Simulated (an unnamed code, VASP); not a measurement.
# LiBH4 in two plane-wave programs, part 2 of 2

Wanted: the spread between two codes on one cell, functional and k mesh. The cell is taken from a series of runs on this material, whose earlier steps may have relaxed, scaled, displaced or heated it; both programs get it as it stands.

VASP 6.6.1 and the unnamed code.

So far. Step 2 (VASP: single point, HSE06 with D3(BJ)): The run ends at a pressure of -1.15 GPa, with forces up to 0.029 eV/Å.

## Step 3: unnamed code: single point, HSE06 with D3(BJ)

Level of this step: the unnamed code beside VASP: Kohn-Sham DFT, plane waves, HSE06 with D3(BJ) (unnamed code).

Unnamed-code runs on PAW files that the input asks for by source.

The same cell, functional and mesh now go to the unnamed code, which takes its cutoff from its data sets.

Input file input.yaml:

```yaml
crystal:
  lattice:
    - [6.2295151924, 0.0, 0.0]
    - [0.0, 2.8154442762, 2.7837634838]
    - [0.0, -2.8154442762, 2.7837634838]
  atoms:
    - { symbol: Li, position: [0.5, -0.0044851688, -0.0044851688] }
    - { symbol: Li, position: [0.0, -0.0044851688, -0.0044851688] }
    - { symbol: B, position: [0.75, 0.5153657836, 0.9859214389] }
    - { symbol: B, position: [0.25, 0.9859214389, 0.5153657836] }
    - { symbol: H, position: [0.5908240637, 0.5319886237, 0.1650200884] }
    - { symbol: H, position: [0.4091759363, 0.1650200884, 0.5319886237] }
    - { symbol: H, position: [0.9091759363, 0.5319886237, 0.1650200884] }
    - { symbol: H, position: [0.0908240637, 0.1650200884, 0.5319886237] }
    - { symbol: H, position: [0.75, 0.7332981986, 0.7718240654] }
    - { symbol: H, position: [0.25, 0.7718240654, 0.7332981986] }
    - { symbol: H, position: [0.75, 0.2550858694, 0.8210585575] }
    - { symbol: H, position: [0.25, 0.8210585575, 0.2550858694] }
kpoints:
  mp_grid: { grid: [3, 4, 4] }
hamiltonian:
  xc: hse06
  pseudopotentials: { kind: paw, source: dft }
  dispersion: d3bj
scf:
  occupations: { method: fixed }
  n_extra_bands: 8
  lower_state_search: "off"
  convergence: { dr2_threshold: 1.0e-09 }
output:
  eigenvalues: true
```

Launch:

```
$ dft run input.yaml --threads 32 --pin off --max-ram 82944MiB --backend cuda --events-out ev --progress --plain --runs-dir out --devices 1 --max-vram 78GiB
```

Numbers of over 12 decimals in the logs are rounded to 6 here.

What it wrote:

```text
scf.n_extra_bands = 8 over 10 filled bands (N_el = 20.0): the run solves 18 bands
GPUs: using 1 of 1 available (devices: 1).
Engine: dft, aarch64-unknown-linux-gnu
Pseudopotentials: kind: paw
Pseudopotential: Li, paw, valence charge 3, recommended cutoff 780 eV (normal), Li.paw
Pseudopotential: B, paw, valence charge 3, recommended cutoff 710 eV (normal), B.paw
Pseudopotential: H, paw, valence charge 1, recommended cutoff 800 eV (normal), H.paw
Functional definition: HSE06
  parameter a = 0.25
  parameter omega = 0.11/bohr
  exchange = pbe_x - a*pbe_x_sr(omega) + a*exact_x_sr(omega)
  correlation = pbe_c
davidson cushion auto → on  (no smearing: the cushion is to keep the highest requested band from converging to the state above it; pin scf.eigensolver.cushion to override)
device memory: the entry about to start is reckoned to put 1.2 GiB on a device that reports 151.2 GiB free (of which the cap on the GPU budget leaves the run 78.0 GiB)
GPU FFT provider: cuFFT
GPU libraries: cuBLAS 13.8.1, cuFFT 12.4.0, cuSOLVER 12.3.2
GPU matrix products: emulated (plane waves: as basis.precision tells), large ones in fixed point in workspaces of 1.00 GiB
Crystal: 12 atoms, lattice volume = 97.648 Å³
Basis set: ecut = 800 eV, 4993 PW (Γ)
Bands: 18, of which v1, the nominal top of the filled ones, is band 10 counted from 1 (9 counted from 0)
Symmetry: 4 space group operations
Space group: Ama2 (ITA 40), of the structure as read, at distance tolerance 4.6e-5 Å
k-points: 14 of 48 (time reversal used)
Non-local potential: Li, projectors of the file, l = 0: 2, l = 1: 1, l = 2: 2
Non-local potential: B, projectors of the file, l = 0: 3, l = 1: 2
Non-local potential: H, projectors of the file, l = 0: 2, l = 1: 1, l = 2: 1
PAW form: soft (Blöchl's): semilocal exchange-correlation on the pseudo side does not see the compensation charge
PAW frozen core: B, regenerated for the run's functional, and the local potential with it (the file was generated under x = pbe(κ = 0.804, μ = 0.219515), c = pbe(β = 0.066725))
PAW one-centre angular grid: Li, 110 points (default); XC on 64 Gauss nodes
PAW one-centre angular grid: B, 110 points (default); XC on 64 Gauss nodes
PAW one-centre angular grid: H, 110 points (default); XC on 64 Gauss nodes
Initial density: superposition of atomic densities (chi_scale 0.1, normalization cell, long waves kept (reshape's long-wave potential 0.00 eV rms))
Initial wavefunctions: pseudopotential atomic-orbital guess
GPU buffer pool allocated for 96000 grid points (all kernels)
GPU transforms: local potential and band sums: pruned to the plane-wave sphere, on 60×40×40
Functional: x = pbe(κ = 0.804, μ = 0.219515), c = pbe(β = 0.066725), warm-up for x = pbe(κ = 0.804, μ = 0.219515) + 0.25 (exact − pbe) at short range (hse, ω = 0.207870 Å⁻¹), c = pbe(β = 0.066725); HSE06 as pw.x's `hse` composes it (authors' and Libxc's form: `xc: wpbeh`)
SCF iter   1: F=—  HF=-857.386827 eV  |F-HF|=—  |Δ(HF+E_count)|=         —  Δρ=1.00e-1  dr2=1.28e1  ethr=1.00e-1  ⟨swp⟩=5.4  Hψ=970  notcnv=0
preconditioner: auto → none  [insulator: Δε(μ)=7.337 eV  Ē_g=12.901 eV  n_scr=16 (ndim 8)  ℏωp=15.0 eV  f_vac=0.000]
iter 2 solved again at ethr=4.64e-3 eV; its pass at ethr=6.40e-2 eV (dr2=9.27e-1 eV) is discarded
SCF iter   2: F=—  HF=-853.143566 eV  |F-HF|=—  |Δ(HF+E_count)|=    4.24e0  Δρ=3.86e-2  dr2=9.52e-1  ethr=4.64e-3  ⟨swp⟩=2.8  Hψ=1238  notcnv=0  defer=3
SCF iter   3: F=—  HF=-852.897539 eV  |F-HF|=—  |Δ(HF+E_count)|=   2.46e-1  Δρ=1.16e-2  dr2=9.56e-2  ethr=4.64e-3  ⟨swp⟩=2.2  Hψ=563  notcnv=0  defer=1
SCF iter   4: F=-852.884686 eV  HF=-852.884484 eV  |F-HF|=2.02e-4  |Δ(HF+E_count)|=   1.31e-2  Δρ=1.13e-3  dr2=1.03e-3  ethr=4.78e-4  ⟨swp⟩=3.2  Hψ=617  notcnv=0
SCF 1 stopped early in 4 iterations: F = -852.884686 eV  dr2 = 1.03e-3
  greatest PAW one-centre occupation: 0.923 electrons in one spin orbital (limit 2), on the Li atom at site 1 (counted from 0), in its partial waves of l = 0
device memory: the entry about to start is reckoned to put 1.7 GiB (of the 1.9 GiB reckoned in all, the device holds 0.2 GiB already) on a device that reports 151.0 GiB free (of which the cap on the GPU budget leaves the run 77.8 GiB)
GPU FFT provider: cuFFT
GPU libraries: cuBLAS 13.8.1, cuFFT 12.4.0, cuSOLVER 12.3.2
GPU matrix products: emulated (plane waves: as basis.precision tells), large ones in fixed point in workspaces of 1.00 GiB
Initial density: handed on by an earlier stage of this run
Initial wavefunctions: those handed on with the density
GPU buffer pool allocated for 96000 grid points (all kernels)
GPU transforms: local potential and band sums: pruned to the plane-wave sphere, on 60×40×40
Functional: x = pbe(κ = 0.804, μ = 0.219515) + 0.25 (exact − pbe) at short range (hse, ω = 0.207870 Å⁻¹), c = pbe(β = 0.066725); HSE06 as pw.x's `hse` composes it (authors' and Libxc's form: `xc: wpbeh`)
Exchange kernel: α = 0.2500, screened, ω = 0.2079 Å⁻¹, Wigner–Seitz truncation, v(0) = 1037.1171 eV·Å³, q-mesh 3×4×4, nearest image of the exchange supercell L = 15.84 Å, pair-density grid 36×24×24, without the augmentation charges, whose exchange is taken in its separable form by FFT convolution over the k-point mesh (sized by the pseudopotential files, 60×40×40 at the most), smooth part of the exact exchange by density-matrix convolution in up to 6.07 GiB of GPU memory as planned if the GPU has room (build and FFT work areas not counted)
Frozen-core exchange: fock
SCF iter   1: F=—  HF=-853.639402 eV  |F-HF|=—  |Δ(HF+E_count)|=         —  Δρ=3.19e-3  dr2=4.32e-3  ethr=5.14e-5  ⟨swp⟩=5.8  Hψ=1121  notcnv=0
preconditioner: auto → none  [insulator: Δε(μ)=6.612 eV  Ē_g=13.273 eV  n_scr=16 (ndim 8)  ℏωp=15.0 eV  f_vac=0.010]
SCF iter   2: F=—  HF=-853.639461 eV  |F-HF|=—  |Δ(HF+E_count)|=   5.89e-5  Δρ=1.51e-3  dr2=9.78e-4  ethr=1.96e-5  ⟨swp⟩=3.0  Hψ=598  notcnv=0
SCF iter   3: F=—  HF=-853.642761 eV  |F-HF|=—  |Δ(HF+E_count)|=   3.30e-3  Δρ=3.30e-4  dr2=8.49e-5  ethr=3.61e-6  ⟨swp⟩=4.0  Hψ=816  notcnv=0
SCF iter   4: F=—  HF=-853.642742 eV  |F-HF|=—  |Δ(HF+E_count)|=   1.92e-5  Δρ=2.52e-5  dr2=6.14e-6  ethr=3.83e-7  ⟨swp⟩=3.0  Hψ=696  notcnv=0
SCF iter   5: F=-853.642785 eV  HF=-853.642787 eV  |F-HF|=1.80e-6  |Δ(HF+E_count)|=   4.43e-5  Δρ=6.27e-5  dr2=3.24e-6  ethr=1.65e-9  ⟨swp⟩=5.8  Hψ=1095  notcnv=0  defer=2
SCF 2 stopped early in 5 iterations: F = -853.642785 eV  dr2 = 3.24e-6
  greatest PAW one-centre occupation: 0.925 electrons in one spin orbital (limit 2), on the Li atom at site 0 (counted from 0), in its partial waves of l = 0
hybrid outer 1: dexx = +3.504e-3 eV, tail = 8.68e-6 eV
GPU FFT provider: cuFFT
GPU libraries: cuBLAS 13.8.1, cuFFT 12.4.0, cuSOLVER 12.3.2
GPU matrix products: emulated (plane waves: as basis.precision tells), large ones in fixed point in workspaces of 1.00 GiB
GPU buffer pool allocated for 96000 grid points (all kernels)
GPU transforms: local potential and band sums: pruned to the plane-wave sphere, on 60×40×40
Exchange kernel: α = 0.2500, screened, ω = 0.2079 Å⁻¹, Wigner–Seitz truncation, v(0) = 1037.1171 eV·Å³, q-mesh 3×4×4, nearest image of the exchange supercell L = 15.84 Å, pair-density grid 36×24×24, without the augmentation charges, whose exchange is taken in its separable form by FFT convolution over the k-point mesh (sized by the pseudopotential files, 60×40×40 at the most), smooth part of the exact exchange by density-matrix convolution in up to 6.07 GiB of GPU memory as planned if the GPU has room (build and FFT work areas not counted)
Frozen-core exchange: fock
SCF iter   1: F=—  HF=-853.642779 eV  |F-HF|=—  |Δ(HF+E_count)|=         —  Δρ=1.85e-5  dr2=1.72e-7  ethr=2.17e-7  ⟨swp⟩=2.4  Hψ=570  notcnv=0
preconditioner: auto → none  [insulator: Δε(μ)=6.654 eV  Ē_g=13.293 eV  n_scr=16 (ndim 8)  ℏωp=15.0 eV  f_vac=0.018]
iter 2 solved again at ethr=7.39e-11 eV; its pass at ethr=8.24e-10 eV (dr2=1.48e-8 eV) is discarded
SCF iter   2: F=—  HF=-853.642779 eV  |F-HF|=—  |Δ(HF+E_count)|=   1.33e-8  Δρ=6.87e-6  dr2=2.16e-8  ethr=7.39e-11  ⟨swp⟩=2.1  Hψ=1438  notcnv=0
SCF iter   3: F=—  HF=-853.642779 eV  |F-HF|=—  |Δ(HF+E_count)|=  6.64e-10  Δρ=1.49e-6  dr2=1.05e-8  ethr=7.28e-11  ⟨swp⟩=3.0  Hψ=634  notcnv=0
SCF iter   4: F=—  HF=-853.642779 eV  |F-HF|=—  |Δ(HF+E_count)|=   5.98e-8  Δρ=2.76e-6  dr2=7.87e-9  ethr=3.68e-12  ⟨swp⟩=6.1  Hψ=1120  notcnv=0  defer=6
SCF iter   5: F=-853.642779 eV  HF=-853.642779 eV  |F-HF|=5.25e-11  |Δ(HF+E_count)|=   3.01e-9  Δρ=4.00e-7  dr2=1.89e-10  ethr=3.68e-12  ⟨swp⟩=4.1  Hψ=859  notcnv=0
SCF 3 converged in 5 iterations: F = -853.642779 eV  dr2 = 1.89e-10
  greatest PAW one-centre occupation: 0.925 electrons in one spin orbital (limit 2), on the Li atom at site 1 (counted from 0), in its partial waves of l = 0
hybrid outer 2: dexx = +6.260e-8 eV, tail = 6.96e-10 eV, Δε = 4.73e-4 eV (about 8.60e-6 eV left of the loop's levels)
hybrid SCF converged: 2 outer / 10 inner (+4 warm-up), last move |dexx| = 6.26e-8 eV, tail = 6.96e-10 eV
Stability not checked: this state was not tested for a lower state beside it, because the functional holds exact exchange (a hybrid, or Hartree-Fock), whose exchange loop this test does not read (fock_operator; see scf.lower_state_search)
Free energy (F): -853.642779 eV
Frozen-core exchange: fock
Harris-Foulkes:  -853.642779 eV  (|F-HF|=5.25e-11)
Internal energy: -853.642779 eV  (E = F + TS)
E sigma→0 (E₀):  -853.642779 eV
Fermi energy:    -2.970078 eV
--- Per-component energies (eV) ---
  E_band       = -287.334766
  E_kinetic    = 349.357436
  E_local      = -669.254058  (includes V_loc(G=0)·N_el)
  E_nonlocal   = -20.211237
  E_hartree    = 190.377496
  E_xc         = -155.715459
  E_vxc        = -188.879330  (∫ρ·V_xc dr)
  E_exx        = -48.745981  (= α·E_x^exact, valence–valence)
  E_paw        = -189.464066  (= ΣΔE_a)
  E_vpaw       = -41.610494  (= ΣTr[D̂ρ^β])
  E_aug_tail   = -0.000147  (compensation charges beyond the density's cutoff)
  E_ewald      = -309.034818
  E_disp       = -0.926418  (pairwise vdW)
  E_core_change = -0.025529  (= ΣΔE_core)
  E_smearing   = -0.000000  (= −TS)
  E_closure    = 0.000000  (closes the sum)
  Σ components = -853.642779   (vs F -853.642779, Δ=0.00e0)
--- Band table (eV; the first three rows and the last of 14) ---
[... rows of the band table ...]
```

Run time: 3 s. Hardware: 1 × NVIDIA GB200 (shared by up to 2 runs) with 32 threads of Arm Neoverse V2, shared host; peak memory 1.4 GiB.

The column dr2 measures how far the density is from self-consistency, as an energy; F and HF (Harris–Foulkes) agree once it is small.

## Step 4: Side by side

Known differences besides the potentials themselves: exact exchange at q = 0 is treated differently, which shows on coarse meshes; VASP keeps PBE cores, the unnamed code makes them for the functional; fixed occupations in the unnamed code, narrow Gaussian smearing in VASP; the cutoff is 800 eV in the unnamed code and 650 eV in VASP; VASP takes a coarser grid for exact exchange (PRECFOCK = Fast). Total energies have different zeros and are not compared.

The two programs side by side:

| quantity | unnamed code | VASP | difference |
| --- | --- | --- | --- |
| gap on the k mesh (eV) | 6.653 | 6.652 | +0.002 |

A gap on the mesh is an upper bound, since the band edges may lie between its points.

## Step 5: Outcome

```yaml
difference_in_gap_on_the_k_mesh_single_point_hse06_with_d3_bj: 0.0020 eV
```

The difference in gap on the k mesh is 0.0020 eV (single point, HSE06 with D3(BJ)), within the 0.08 eV picked in this series as the mark of a large difference. How closely two codes agree says nothing of how well the functional describes the real material.

[Lines on the potential files, build, host, timing and source positions are cut from VASP's logs without a mark.]

[Logs are printed without paths, hosts, clocks, repeated set-up lines and the standing remarks that a program may print on its own settings, such as how far it seeks lower states.]

[Hosts, paths, dates, database ids (printed as entryN), source tags and the programs' standing remarks are cut or masked in the printed files.]

[VASP runs that did not converge can be left out without a line of their own.]
